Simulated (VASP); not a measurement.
# LaGe3Ru (I4mm) in VASP: single point with PBEsol

Aim: the single point of LaGe3Ru with PBEsol.

Everything below comes from runs of VASP 6.6.1. Logs are shortened: lines on timing, memory, paths and dates and some standing lists are left out, and cuts for length are marked.

## 1. The cell of the first run

It takes space group I4mm (No. 107, tetragonal). The conventional cell has a = 4.452 Å, b = 4.452 Å, c = 10.174 Å, α = 90.00°, β = 90.00°, γ = 90.00°. Within 3.1 Å of Ge (site symmetry 4mm) lie 1 Ru at 2.38 Å and 4 Ge at 2.79 Å. Ge (site symmetry 2mm) has 2 Ru at 2.45 Å and 6 Ge at 2.79 to 3.15 Å and 2 La at 3.30 Å within 3.3 Å. Within 4.5 Å of La (site symmetry 4mm) lie 13 Ge at 3.24 to 4.34 Å and 5 Ru at 3.45 to 3.55 Å and 4 La at 4.45 Å. Within 3.1 Å of Ru (site symmetry 4mm) lie 5 Ge at 2.38 to 2.45 Å.

## 2. Single point, PBEsol

INCAR

```
PREC = Accurate ; ENCUT = 500
EDIFF = 1E-6 ; ISMEAR = 0
SIGMA = 0.1 ; LREAL = False
LASPH = True ; NELM = 200
ALGO = Normal ; ISIF = 2
LWAVE = False ; LCHARG = False
GGA = PS ; NBANDS = 42
GGA_COMPAT = False ; LMAXMIX = 6
```

KPOINTS

```
Automatic mesh
0
Gamma
  6 6 6
```

POSCAR

```
LaGe3Ru
1.0
   -2.2258248000      2.2258248000      5.0868880500
    2.2258248000     -2.2258248000      5.0868880500
    2.2258248000      2.2258248000     -5.0868880500
Ge La Ru
3 1 1
Direct
    0.4250181200      0.4250181200      0.0000000000
    0.2592196500      0.7592196500      0.5000000000
    0.7592196500      0.2592196500      0.5000000000
    0.9984045600      0.9984045600      0.0000000000
    0.6591370300      0.6591370300      0.0000000000
```

Potentials or basis: VASP PAW PBE potentials, release 64 (Ge_d, La, Ru_pv).

Launch:

```bash
$ cat potpaw_PBE.64/Ge_d/POTCAR potpaw_PBE.64/La/POTCAR potpaw_PBE.64/Ru_pv/POTCAR > POTCAR
$ mpirun -np 1 vasp_std > vasp.out
```

OUTCAR:

```text
PREC = Accurate
   ENCUT = 500
   EDIFF = 1E-6
   ISMEAR = 0
   LREAL = False
   LASPH = True
   NELM = 200
   ISIF = 2
   GGA = PS

 ion  position               nearest neighbor table
   1  0.425  0.425  0.000-   5 2.38   3 2.79   2 2.79   2 2.79   3 2.79   4 3.24   4 3.24   4 3.24
                             4 3.24
   2  0.259  0.759  0.500-   5 2.45   5 2.45   1 2.79   1 2.79   4 3.30   4 3.30
   3  0.759  0.259  0.500-   5 2.45   5 2.45   1 2.79   1 2.79   4 3.30   4 3.30
   4  0.998  0.998  0.000-   1 3.24   1 3.24   1 3.24   1 3.24   2 3.30   3 3.30   3 3.30   2 3.30
                             5 3.45
   5  0.659  0.659  0.000-   1 2.38   3 2.45   2 2.45   2 2.45   3 2.45   4 3.45

  LATTYP: Found a body centered tetragonal cell.
 ALAT       =     4.4516496000
 C/A-ratio  =     2.2853946321

  Lattice vectors:

 A1 = (  -2.2258248000,   2.2258248000,   5.0868880500)
 A2 = (   2.2258248000,  -2.2258248000,   5.0868880500)
 A3 = (   2.2258248000,   2.2258248000,  -5.0868880500)

Analysis of symmetry for initial positions (statically):
=====================================================================
 Subroutine PRICEL returns:
 Original cell was already a primitive cell.

 Routine SETGRP: Setting up the symmetry group for a
 body centered tetragonal supercell.

 Subroutine GETGRP returns: Found  8 space group operations
 (whereof  8 operations were pure point group operations)
 out of a pool of 16 trial point group operations.

The static configuration has the point symmetry C_4v.

Analysis of symmetry for dynamics (positions and initial velocities):
=====================================================================
 Subroutine PRICEL returns:
 Original cell was already a primitive cell.

 Routine SETGRP: Setting up the symmetry group for a
 body centered tetragonal supercell.

 Subroutine GETGRP returns: Found  8 space group operations
 (whereof  8 operations were pure point group operations)
 out of a pool of 16 trial point group operations.

The dynamic configuration has the point symmetry C_4v.

 Subroutine INISYM returns: Found  8 space group operations
 (whereof  8 operations are pure point group operations),
 and found     1 'primitive' translations

----------------------------------------------------------------------------------------

                                     Primitive cell

  volume of cell :     100.8078

  direct lattice vectors                    reciprocal lattice vectors
    -2.225824800  2.225824800  5.086888050     0.000000000  0.224635829  0.098291921
     2.225824800 -2.225824800  5.086888050     0.224635829  0.000000000  0.098291921
     2.225824800  2.225824800 -5.086888050     0.224635829  0.224635829  0.000000000

  length of vectors
     5.982058351  5.982058351  5.982058351     0.245199016  0.245199016  0.317683037

  position of ions in fractional coordinates (direct lattice)
     0.425018120  0.425018120  0.000000000
     0.259219650  0.759219650  0.500000000
     0.759219650  0.259219650  0.500000000
     0.998404560  0.998404560  0.000000000
     0.659137030  0.659137030  0.000000000

  ion indices of the primitive-cell ions
   primitive index   ion index
                 1           1
                 2           2
                 3           3
                 4           4
                 5           5

----------------------------------------------------------------------------------------

 KPOINTS: Automatic mesh

Automatic generation of k-mesh.
 Grid dimensions read from file:
 generate k-points for:    6    6    6

 Generating k-lattice:

  Cartesian coordinates                     Fractional coordinates (reciprocal lattice)
     0.000000000  0.037439305  0.016381987     0.166666667  0.000000000 -0.000000000
     0.037439305  0.000000000  0.016381987     0.000000000  0.166666667 -0.000000000
     0.037439305  0.037439305  0.000000000     0.000000000  0.000000000  0.166666667

  Length of vectors
     0.040866503  0.040866503  0.052947173

  Shift w.r.t. Gamma in fractional coordinates (k-lattice)
     0.000000000  0.000000000  0.000000000

 Subroutine IBZKPT returns following result:
 ===========================================

 Found     30 irreducible k-points:

 Following reciprocal coordinates:
            Coordinates               Weight
  0.000000  0.000000  0.000000      1.000000
  0.166667  0.000000 -0.000000      8.000000
  0.333333 -0.000000  0.000000      8.000000
  0.500000 -0.000000  0.000000      4.000000
  0.166667  0.166667  0.000000      8.000000
  0.333333  0.166667  0.000000     16.000000
[... 16 lines left out ...]
 -0.333333 -0.333333  0.166667      8.000000
 -0.166667 -0.333333  0.166667      8.000000
 [... further k-points ...]
   k-points           NKPTS =     30   k-points in BZ     NKDIM =     30   number of bands    NBANDS=     42
   number of dos      NEDOS =    301   number of ions     NIONS =      5
   total plane-waves  NPLWV = 110592
   dimension x,y,z NGX =    48 NGY =   48 NGZ =   48
   dimension x,y,z NGXF=    96 NGYF=   96 NGZF=   96
   ions per type =               3   1   1
   NGX,Y,Z   is equivalent  to a cutoff of  13.34, 13.34, 13.34 a.u.
   NGXF,Y,Z  is equivalent  to a cutoff of  26.68, 26.68, 26.68 a.u.
 SYSTEM =  unknown system
   PREC   = accura    normal or accurate (medium, high low for compatibility)
   ISTART =      0    job   : 0-new  1-cont  2-samecut
   ICHARG =      2    charge: 1-file 2-atom 10-const
   ISPIN  =      1    spin polarized calculation?
   LNONCOLLINEAR =      F non collinear calculations
   LSORBIT =      F    spin-orbit coupling
   LASPH  =      T    aspherical Exc in radial PAW
   ENCUT  =  500.0 eV  36.75 Ry    6.06 a.u.  10.91 10.91 10.91*2*pi/ulx,y,z
   NELM   =    200;   NELMIN=  2; NELMDL= -5     # of ELM steps
   EDIFF  = 0.1E-05   stopping-criterion for ELM
   LREAL  =      F    real-space projection
   EDIFFG = 0.1E-04   stopping-criterion for IOM
   NSW    =      0    number of steps for IOM
   IBRION =     -1    ionic relax: 0-MD 1-quasi-New 2-CG
   NFREE  =      0    steps in history (QN), initial steepest desc. (CG)
   ISIF   =      2    stress and relaxation
   ISYM   =      2    0-nonsym 1-usesym 2-fastsym
   POTIM  = 0.5000    time-step for ionic-motion
   TEBEG  =    0.0;   TEEND  =   0.0 temperature during run
   PSTRESS=    0.0 pullay stress
   NELECT =      67.0000    total number of electrons
   NUPDOWN=      -1.0000    fix difference up-down
   EMIN   =  10.00;   EMAX   =-10.00  energy-range for DOS
   EFERMI =   0.00;   METHOD = LEGACY
   ISMEAR =     0;   SIGMA  =   0.10  broadening in eV -4-tet -1-fermi 0-gaus
   EFERMI_NEDOS =   21; number of points for ismear=-14 and -15
   IALGO  =     38    algorithm
   IMIX   =      4    mixing-type and parameters
     AMIX     =   0.40;   BMIX     =  1.00
     AMIX_MAG =   1.60;   BMIX_MAG =  1.00
  volume/ion in A,a.u.               =      20.16       136.06
  Fermi-wavevector in a.u.,A,eV,Ry     =   1.428680  2.699814 27.771224  2.041127
  Thomas-Fermi vector in A             =   2.548716
   LORBIT       =      0    0 simple, 1 ext, 2 COOP (PROOUT), +10 PAW based schemes
   GGA     = PS    functional components
   LHFCALC =     F    Hartree Fock is set to
   AEXX    =    0.0000 exact exchange contribution
   IVDW    =     0    specifies the selected vdW correction
   LEPSILON=     F    determine dielectric tensor
   LRPA    =     F    only Hartree local field effects (RPA)
 non-spin polarized calculation
 Gauss-broadening in eV      SIGMA  =   0.10
  energy-cutoff  :      500.00
  volume of cell :      100.81
 maximum number of plane-waves:      2588
 NGX is ok and might be reduce to    48
   NGX = 21   NGY = 21   NGZ = 21

 number of electron      67.0000010 magnetization

 Free energy of the ion-electron system (eV)
  ---------------------------------------------------
  ext. energy  EPLUGINS =         0.00000000
  ---------------------------------------------------
  free energy    TOTEN  =       -33.63519197 eV

  energy without entropy =      -33.62784331  energy(sigma->0) =      -33.63151764

 E-fermi :   8.0623     XC(G=0): -11.4691

 val. band max:        8.0165257011   @ k =  -0.1667   0.3333   0.1667
 cond. band min:       8.1173853744   @ k =   0.5000  -0.0000   0.0000
 fundamental gap:      0.1008596733
 Fermi energy:         8.0622975430

 k-point     1 :       0.0000    0.0000    0.0000
  band No.  band energies     occupation
      1     -34.0371      2.00000
      2     -34.0371      2.00000
      3     -34.0296      2.00000
      4     -24.3989      2.00000
      5     -16.2143      2.00000
      6     -16.1911      2.00000
[... 34 lines left out ...]
     41      10.4790      0.00000
     42      10.5116      0.00000

 k-point     2 :       0.1667    0.0000   -0.0000
  band No.  band energies     occupation
      1     -34.0379      2.00000
      2     -34.0371      2.00000
      3     -34.0294      2.00000
      4     -24.3962      2.00000
      5     -16.2123      2.00000
      6     -16.1869      2.00000
[... 34 lines left out ...]
     41      10.5006      0.00000
     42      10.5496      0.00000

 k-point     3 :       0.3333   -0.0000    0.0000
  band No.  band energies     occupation
      1     -34.0393      2.00000
      2     -34.0371      2.00000
      3     -34.0290      2.00000
      4     -24.3910      2.00000
      5     -16.2057      2.00000
      6     -16.1861      2.00000
[... 34 lines left out ...]
     41      10.4823      0.00000
     42      10.5822      0.00000

 k-point     4 :       0.5000   -0.0000    0.0000
  band No.  band energies     occupation
      1     -34.0401      2.00000
      2     -34.0371      2.00000
      3     -34.0289      2.00000
      4     -24.3884      2.00000
      5     -16.1977      2.00000
      6     -16.1930      2.00000
[... 844 lines left out ...]
     41      10.4405      0.00000
     42      10.6005      0.00000

 k-point    23 :      -0.3333   -0.3333    0.1667
  band No.  band energies     occupation
      1     -34.0379      2.00000
      2     -34.0378      2.00000
      3     -34.0292      2.00000
      4     -24.3931      2.00000
      5     -16.2117      2.00000
      6     -16.1871      2.00000
[... 34 lines left out ...]
     41      10.4253      0.00000
     42      10.4958      0.00000

 k-point    24 :      -0.1667   -0.3333    0.1667
  band No.  band energies     occupation
      1     -34.0379      2.00000
      2     -34.0371      2.00000
      3     -34.0295      2.00000
      4     -24.3957      2.00000
      5     -16.2128      2.00000
      6     -16.1869      2.00000
[... 34 lines left out ...]
     41      10.4346      0.00000
     42      10.5711      0.00000

 [... further k-points ...]

------------------------ aborting loop because EDIFF is reached ----------------------------------------

  FORCE on cell =-STRESS in cart. coord.  units (eV):
  Direction    XX          YY          ZZ          XY          YZ          ZX
  --------------------------------------------------------------------------------------
  -------------------------------------------------------------------------------------
  Total       -2.4422039     -2.4422039     -2.1011434      0.0000000     -0.0000000      0.0000000
  in kB      -38.8148916    -38.8148916    -33.3942845      0.0000000     -0.0000000      0.0000000
  external PRESSURE =     -37.0080226 kB  Pullay stress =       0.0000000 kB

 VOLUME and BASIS-vectors are now :
 -----------------------------------------------------------------------------
  energy-cutoff  :      500.00
  volume of cell :      100.81
      direct lattice vectors                 reciprocal lattice vectors
    -2.225824800  2.225824800  5.086888050     0.000000000  0.224635829  0.098291921
     2.225824800 -2.225824800  5.086888050     0.224635829  0.000000000  0.098291921
     2.225824800  2.225824800 -5.086888050     0.224635829  0.224635829  0.000000000

 POSITION                                       TOTAL-FORCE (eV/Angst)
 -----------------------------------------------------------------------------------
      0.00000      0.00000      4.32404         0.000000      0.000000      0.104964
      2.22582      0.00000      2.63724        -0.000000      0.000000     -0.041743
      0.00000      2.22582      2.63724         0.000000     -0.000000     -0.041743
      0.00000      0.00000     10.15754         0.000000      0.000000     -0.044038
      0.00000      0.00000      6.70591        -0.000000     -0.000000      0.022560
 -----------------------------------------------------------------------------------
    total drift:                               -0.000001     -0.000001      0.000246

  FREE ENERGIE OF THE ION-ELECTRON SYSTEM (eV)
  ---------------------------------------------------
  free  energy   TOTEN  =       -33.6351919735 eV

  energy  without entropy=      -33.6278433119  energy(sigma->0) =      -33.63151764
```

It took 3.9 min on 1 thread of Intel Xeon (Emerald Rapids), shared host; peak memory 0.41 GiB.

What came out:

| Item | Value |
| --- | --- |
| Free energy | -33.6352 eV |
| Pressure | -3.7 GPa |
| Largest force | 0.105 eV/Å |
| Band gap on the k mesh | zero (an odd number of electrons rules out a gap without spin polarisation) |

Forces on the atoms (eV/Å):
```
Ge   0.000  0.000  0.105
Ge   0.000  0.000 -0.042
Ge   0.000  0.000 -0.042
La   0.000  0.000 -0.044
Ru   0.000  0.000  0.023
```

Stress tensor (GPa, compression positive):
```
-3.88  0.00  0.00
 0.00 -3.88  0.00
 0.00  0.00 -3.34
```

Caveat: the cell stands under tension; the PAW data sets were made with another functional, which shifts forces and pressure a little; spin-orbit coupling is left out, which moves the levels of the heavy elements; an odd number of electrons without spin polarisation forces a metal; a magnetic or distorted state may lie lower.

The gap in the log of VASP goes by the Fermi energy; the results here count the filled bands.